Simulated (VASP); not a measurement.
# GaNi (P4mm) in VASP: single point with r2SCAN

Aim: the single point of GaNi with r2SCAN.

Everything below comes from runs of VASP 6.6.1. Logs are shortened: lines on timing, memory, paths and dates and some standing lists are left out, and cuts for length are marked.

### 1 The cell of the first run

Symmetry: P4mm, No. 99, tetragonal system. Conventional cell: a = 2.886 Å, b = 2.886 Å, c = 2.886 Å, α = 90.00°, β = 90.00°, γ = 90.00°. Within 3.2 Å of Ga (site symmetry 4mm) lie 8 Ni at 2.44 to 2.56 Å and 6 Ga at 2.89 Å. Ni (site symmetry 4mm) has 8 Ga at 2.44 to 2.56 Å and 6 Ni at 2.89 Å within 3.2 Å.

### 2 Single point, r2SCAN (atom 2 (Ni) moved by (+0.000, -0.100) A along [1 1 0] and z)

POSCAR

```
GaNi
1.0
    2.8860000000      0.0000000000      0.0000000000
    0.0000000000      2.8860000000      0.0000000000
    0.0000000000      0.0000000000      2.8860000000
Ga Ni
1 1
Direct
    0.0000000000      0.0000000000      0.0000000000
    0.5000000000      0.5000000000      0.4653499653
```

INCAR.step1

```
SYSTEM = GaNi
PREC = Accurate
ENCUT = 520
ISMEAR = 0
SIGMA = 0.15
LREAL = .False.
LASPH = .True.
NELM = 100
NBANDS = 18
GGA = PE
ALGO = Normal
EDIFF = 1E-4
LWAVE = .True.
LCHARG = .False.
```

INCAR.step2

```
SYSTEM = GaNi
PREC = Accurate
ENCUT = 520
EDIFF = 1E-7
ISMEAR = 0
SIGMA = 0.15
LREAL = .False.
LASPH = .True.
NELM = 100
ALGO = Normal
ISIF = 2
LWAVE = .False.
LCHARG = .False.
METAGGA = R2SCAN
LMIXTAU = .True.
NBANDS = 18
ISTART = 1
```

KPOINTS

```
regular mesh
0
Gamma
  16 16 16
  0 0 0
```

Potentials or basis: VASP PAW PBE potentials, release 64 (Ga_d, Ni).

Run with:

```bash
> cat potpaw_PBE.64/Ga_d/POTCAR potpaw_PBE.64/Ni/POTCAR > POTCAR
> cp INCAR.step1 INCAR
> mpirun -np 1 vasp_std > vasp.out
> cp INCAR.step2 INCAR
> mpirun -np 1 vasp_std > vasp.out
```

OUTCAR:

```text
SYSTEM = GaNi
   PREC = Accurate
   ENCUT = 520
   EDIFF = 1E-7
   ISMEAR = 0
   LREAL = .False.
   LASPH = .True.
   NELM = 100
   ISIF = 2
   METAGGA = R2SCAN
   ISTART = 1

 ion  position               nearest neighbor table
   1  0.000  0.000  0.000-   2 2.44   2 2.44   2 2.44   2 2.44   2 2.56   2 2.56   2 2.56   2 2.56

   2  0.500  0.500  0.465-   1 2.44   1 2.44   1 2.44   1 2.44   1 2.56   1 2.56   1 2.56   1 2.56

  LATTYP: Found a simple cubic cell.
 ALAT       =     2.8860000000

  Lattice vectors:

 A1 = (   2.8860000000,   0.0000000000,   0.0000000000)
 A2 = (   0.0000000000,   2.8860000000,   0.0000000000)
 A3 = (   0.0000000000,   0.0000000000,   2.8860000000)

Analysis of symmetry for initial positions (statically):
=====================================================================
 Subroutine PRICEL returns:
 Original cell was already a primitive cell.

 Routine SETGRP: Setting up the symmetry group for a
 simple cubic supercell.

 Subroutine GETGRP returns: Found  8 space group operations
 (whereof  8 operations were pure point group operations)
 out of a pool of 48 trial point group operations.

The static configuration has the point symmetry C_4v.

Analysis of symmetry for dynamics (positions and initial velocities):
=====================================================================
 Subroutine PRICEL returns:
 Original cell was already a primitive cell.

 Routine SETGRP: Setting up the symmetry group for a
 simple cubic supercell.

 Subroutine GETGRP returns: Found  8 space group operations
 (whereof  8 operations were pure point group operations)
 out of a pool of 48 trial point group operations.

The dynamic configuration has the point symmetry C_4v.

 Subroutine INISYM returns: Found  8 space group operations
 (whereof  8 operations are pure point group operations),
 and found     1 'primitive' translations

----------------------------------------------------------------------------------------

                                     Primitive cell

  volume of cell :      24.0375

  direct lattice vectors                    reciprocal lattice vectors
     2.886000000  0.000000000  0.000000000     0.346500347  0.000000000  0.000000000
     0.000000000  2.886000000  0.000000000     0.000000000  0.346500347  0.000000000
     0.000000000  0.000000000  2.886000000     0.000000000  0.000000000  0.346500347

  length of vectors
     2.886000000  2.886000000  2.886000000     0.346500347  0.346500347  0.346500347

  position of ions in fractional coordinates (direct lattice)
     0.000000000  0.000000000  0.000000000
     0.500000000  0.500000000  0.465349965

  ion indices of the primitive-cell ions
   primitive index   ion index
                 1           1
                 2           2

----------------------------------------------------------------------------------------

 KPOINTS: regular mesh

Automatic generation of k-mesh.
 Grid dimensions read from file:
 generate k-points for:   16   16   16

 Generating k-lattice:

  Cartesian coordinates                     Fractional coordinates (reciprocal lattice)
     0.021656272  0.000000000  0.000000000     0.062500000  0.000000000  0.000000000
     0.000000000  0.021656272  0.000000000     0.000000000  0.062500000  0.000000000
     0.000000000  0.000000000  0.021656272     0.000000000  0.000000000  0.062500000

  Length of vectors
     0.021656272  0.021656272  0.021656272

  Shift w.r.t. Gamma in fractional coordinates (k-lattice)
     0.000000000  0.000000000  0.000000000

 Subroutine IBZKPT returns following result:
 ===========================================

 Found    405 irreducible k-points:

 Following reciprocal coordinates:
            Coordinates               Weight
  0.000000  0.000000  0.000000      1.000000
  0.062500  0.000000  0.000000      4.000000
  0.000000  0.000000  0.062500      2.000000
  0.125000  0.000000  0.000000      4.000000
  0.000000  0.000000  0.125000      2.000000
  0.187500  0.000000  0.000000      4.000000
[... 16 lines left out ...]
  0.187500  0.062500  0.000000      8.000000
  0.000000  0.187500  0.062500      8.000000
 [... further k-points ...]
   k-points           NKPTS =    405   k-points in BZ     NKDIM =    405   number of bands    NBANDS=     18
   number of dos      NEDOS =    301   number of ions     NIONS =      2
   total plane-waves  NPLWV =  13824
   dimension x,y,z NGX =    24 NGY =   24 NGZ =   24
   dimension x,y,z NGXF=    48 NGYF=   48 NGZF=   48
   ions per type =               1   1
   NGX,Y,Z   is equivalent  to a cutoff of  13.83, 13.83, 13.83 a.u.
   NGXF,Y,Z  is equivalent  to a cutoff of  27.65, 27.65, 27.65 a.u.
 SYSTEM =  GaNi
   PREC   = accura    normal or accurate (medium, high low for compatibility)
   ISTART =      1    job   : 0-new  1-cont  2-samecut
   ICHARG =      0    charge: 1-file 2-atom 10-const
   ISPIN  =      1    spin polarized calculation?
   LNONCOLLINEAR =      F non collinear calculations
   LSORBIT =      F    spin-orbit coupling
   LASPH  =      T    aspherical Exc in radial PAW
   ENCUT  =  520.0 eV  38.22 Ry    6.18 a.u.   5.37  5.37  5.37*2*pi/ulx,y,z
   NELM   =    100;   NELMIN=  2; NELMDL=  0     # of ELM steps
   EDIFF  = 0.1E-06   stopping-criterion for ELM
   LREAL  =      F    real-space projection
   EDIFFG = 0.1E-05   stopping-criterion for IOM
   NSW    =      0    number of steps for IOM
   IBRION =     -1    ionic relax: 0-MD 1-quasi-New 2-CG
   NFREE  =      0    steps in history (QN), initial steepest desc. (CG)
   ISIF   =      2    stress and relaxation
   ISYM   =      2    0-nonsym 1-usesym 2-fastsym
   POTIM  = 0.5000    time-step for ionic-motion
   TEBEG  =    0.0;   TEEND  =   0.0 temperature during run
   PSTRESS=    0.0 pullay stress
   NELECT =      23.0000    total number of electrons
   NUPDOWN=      -1.0000    fix difference up-down
   EMIN   =  10.00;   EMAX   =-10.00  energy-range for DOS
   EFERMI =   0.00;   METHOD = LEGACY
   ISMEAR =     0;   SIGMA  =   0.15  broadening in eV -4-tet -1-fermi 0-gaus
   EFERMI_NEDOS =   21; number of points for ismear=-14 and -15
   IALGO  =     38    algorithm
   IMIX   =      4    mixing-type and parameters
     AMIX     =   0.40;   BMIX     =  1.00
     AMIX_MAG =   1.60;   BMIX_MAG =  1.00
  volume/ion in A,a.u.               =      12.02        81.11
  Fermi-wavevector in a.u.,A,eV,Ry     =   1.613198  3.048503 35.407925  2.602409
  Thomas-Fermi vector in A             =   2.708306
   LORBIT       =      0    0 simple, 1 ext, 2 COOP (PROOUT), +10 PAW based schemes
   METAGGA = R2SCAN    functional components
   LHFCALC =     F    Hartree Fock is set to
   AEXX    =    0.0000 exact exchange contribution
   IVDW    =     0    specifies the selected vdW correction
   LEPSILON=     F    determine dielectric tensor
   LRPA    =     F    only Hartree local field effects (RPA)
 non-spin polarized calculation
 Gauss-broadening in eV      SIGMA  =   0.15
  energy-cutoff  :      520.00
  volume of cell :       24.04
 maximum number of plane-waves:       672
 NGX is ok and might be reduce to    24
   NGX = 11   NGY = 11   NGZ = 11

 number of electron      23.0000023 magnetization

 Free energy of the ion-electron system (eV)
  ---------------------------------------------------
  ext. energy  EPLUGINS =         0.00000000
  ---------------------------------------------------
  free energy    TOTEN  =       -24.11935448 eV

  energy without entropy =      -24.11107760  energy(sigma->0) =      -24.11521604

 E-fermi :   9.3196     XC(G=0): -14.4258

 val. band max:        9.3123262690   @ k =   0.1250   0.0000   0.3125
 cond. band min:       9.3407824525   @ k =   0.4375   0.3125   0.2500
 fundamental gap:      0.0284561836
 Fermi energy:         9.3196019391

 k-point     1 :       0.0000    0.0000    0.0000
  band No.  band energies     occupation
      1      -6.5024      2.00000
      2      -6.5022      2.00000
      3      -6.1489      2.00000
      4      -6.1475      2.00000
      5      -6.1475      2.00000
      6      -3.4391      2.00000
[... 10 lines left out ...]
     17      21.8685      0.00000
     18      33.1962      0.00000

 k-point     2 :       0.0625    0.0000    0.0000
  band No.  band energies     occupation
      1      -6.5003      2.00000
      2      -6.4919      2.00000
      3      -6.1528      2.00000
      4      -6.1515      2.00000
      5      -6.1467      2.00000
      6      -3.3626      2.00000
[... 10 lines left out ...]
     17      22.2795      0.00000
     18      32.3877      0.00000

 k-point     3 :       0.0000    0.0000    0.0625
  band No.  band energies     occupation
      1      -6.5003      2.00000
      2      -6.4919      2.00000
      3      -6.1514      2.00000
      4      -6.1514      2.00000
      5      -6.1481      2.00000
      6      -3.3627      2.00000
[... 10 lines left out ...]
     17      22.2506      0.00000
     18      32.4069      0.00000

 k-point     4 :       0.1250    0.0000    0.0000
  band No.  band energies     occupation
      1      -6.4945      2.00000
      2      -6.4626      2.00000
      3      -6.1641      2.00000
      4      -6.1628      2.00000
      5      -6.1445      2.00000
      6      -3.1327      2.00000
[... 375 lines left out ...]
      4      -6.1624      2.00000
      5      -6.1496      2.00000
      6      -3.0566      2.00000
[... 10 lines left out ...]
     17      23.8609      0.00000
     18      29.3457      0.00000

 k-point    23 :       0.1875    0.0625    0.0000
  band No.  band energies     occupation
      1      -6.4783      2.00000
      2      -6.4147      2.00000
      3      -6.1871      2.00000
      4      -6.1795      2.00000
      5      -6.1454      2.00000
      6      -2.6734      2.00000
[... 10 lines left out ...]
     17      26.1347      0.00000
     18      27.5706      0.00000

 k-point    24 :       0.0000    0.1875    0.0625
  band No.  band energies     occupation
      1      -6.4783      2.00000
      2      -6.4147      2.00000
      3      -6.1859      2.00000
      4      -6.1807      2.00000
      5      -6.1453      2.00000
      6      -2.6734      2.00000
[... 10 lines left out ...]
     17      26.1141      0.00000
     18      27.6441      0.00000

 [... further k-points ...]

------------------------ aborting loop because EDIFF is reached ----------------------------------------

  FORCE on cell =-STRESS in cart. coord.  units (eV):
  Direction    XX          YY          ZZ          XY          YZ          ZX
  --------------------------------------------------------------------------------------
  -------------------------------------------------------------------------------------
  Total       -0.0333378     -0.0333378     -0.1234666      0.0000000     -0.0000000      0.0000000
  in kB       -2.2220760     -2.2220760     -8.2294551      0.0000000     -0.0000000      0.0000000
  external PRESSURE =      -4.2245357 kB  Pullay stress =       0.0000000 kB

 VOLUME and BASIS-vectors are now :
 -----------------------------------------------------------------------------
  energy-cutoff  :      520.00
  volume of cell :       24.04
      direct lattice vectors                 reciprocal lattice vectors
     2.886000000  0.000000000  0.000000000     0.346500347  0.000000000  0.000000000
     0.000000000  2.886000000  0.000000000     0.000000000  0.346500347  0.000000000
     0.000000000  0.000000000  2.886000000     0.000000000  0.000000000  0.346500347

 POSITION                                       TOTAL-FORCE (eV/Angst)
 -----------------------------------------------------------------------------------
      0.00000      0.00000      0.00000         0.000000      0.000000     -0.515434
      1.44300      1.44300      1.34300         0.000000      0.000000      0.515434
 -----------------------------------------------------------------------------------
    total drift:                                0.000000      0.000000     -0.002455

  FREE ENERGIE OF THE ION-ELECTRON SYSTEM (eV)
  ---------------------------------------------------
  free  energy   TOTEN  =       -24.1193544764 eV

  energy  without entropy=      -24.1110776027  energy(sigma->0) =      -24.11521604
```

It took 11 min on 1 thread of Intel Xeon 8259CL, shared host; peak memory 0.3 GiB.

What came out:

```yaml
Free_energy: -24.1194 eV
Pressure: -0.4 GPa
Largest_force: 0.515 eV/Å
Band_gap_on_the_k_mesh: zero (an odd number of electrons rules out a gap without spin polarisation)
```

Forces on the atoms (eV/Å):
```
Ga   0.000  0.000 -0.515
Ni   0.000  0.000  0.515
```

Caveat: the cell differs from its parent crystal (atom 2 (Ni) moved by (+0.000, -0.100) A along [1 1 0] and z); the PAW data sets were made with another functional, which shifts forces and pressure a little.

The gap in the log of VASP goes by the Fermi energy; the results here count the filled bands.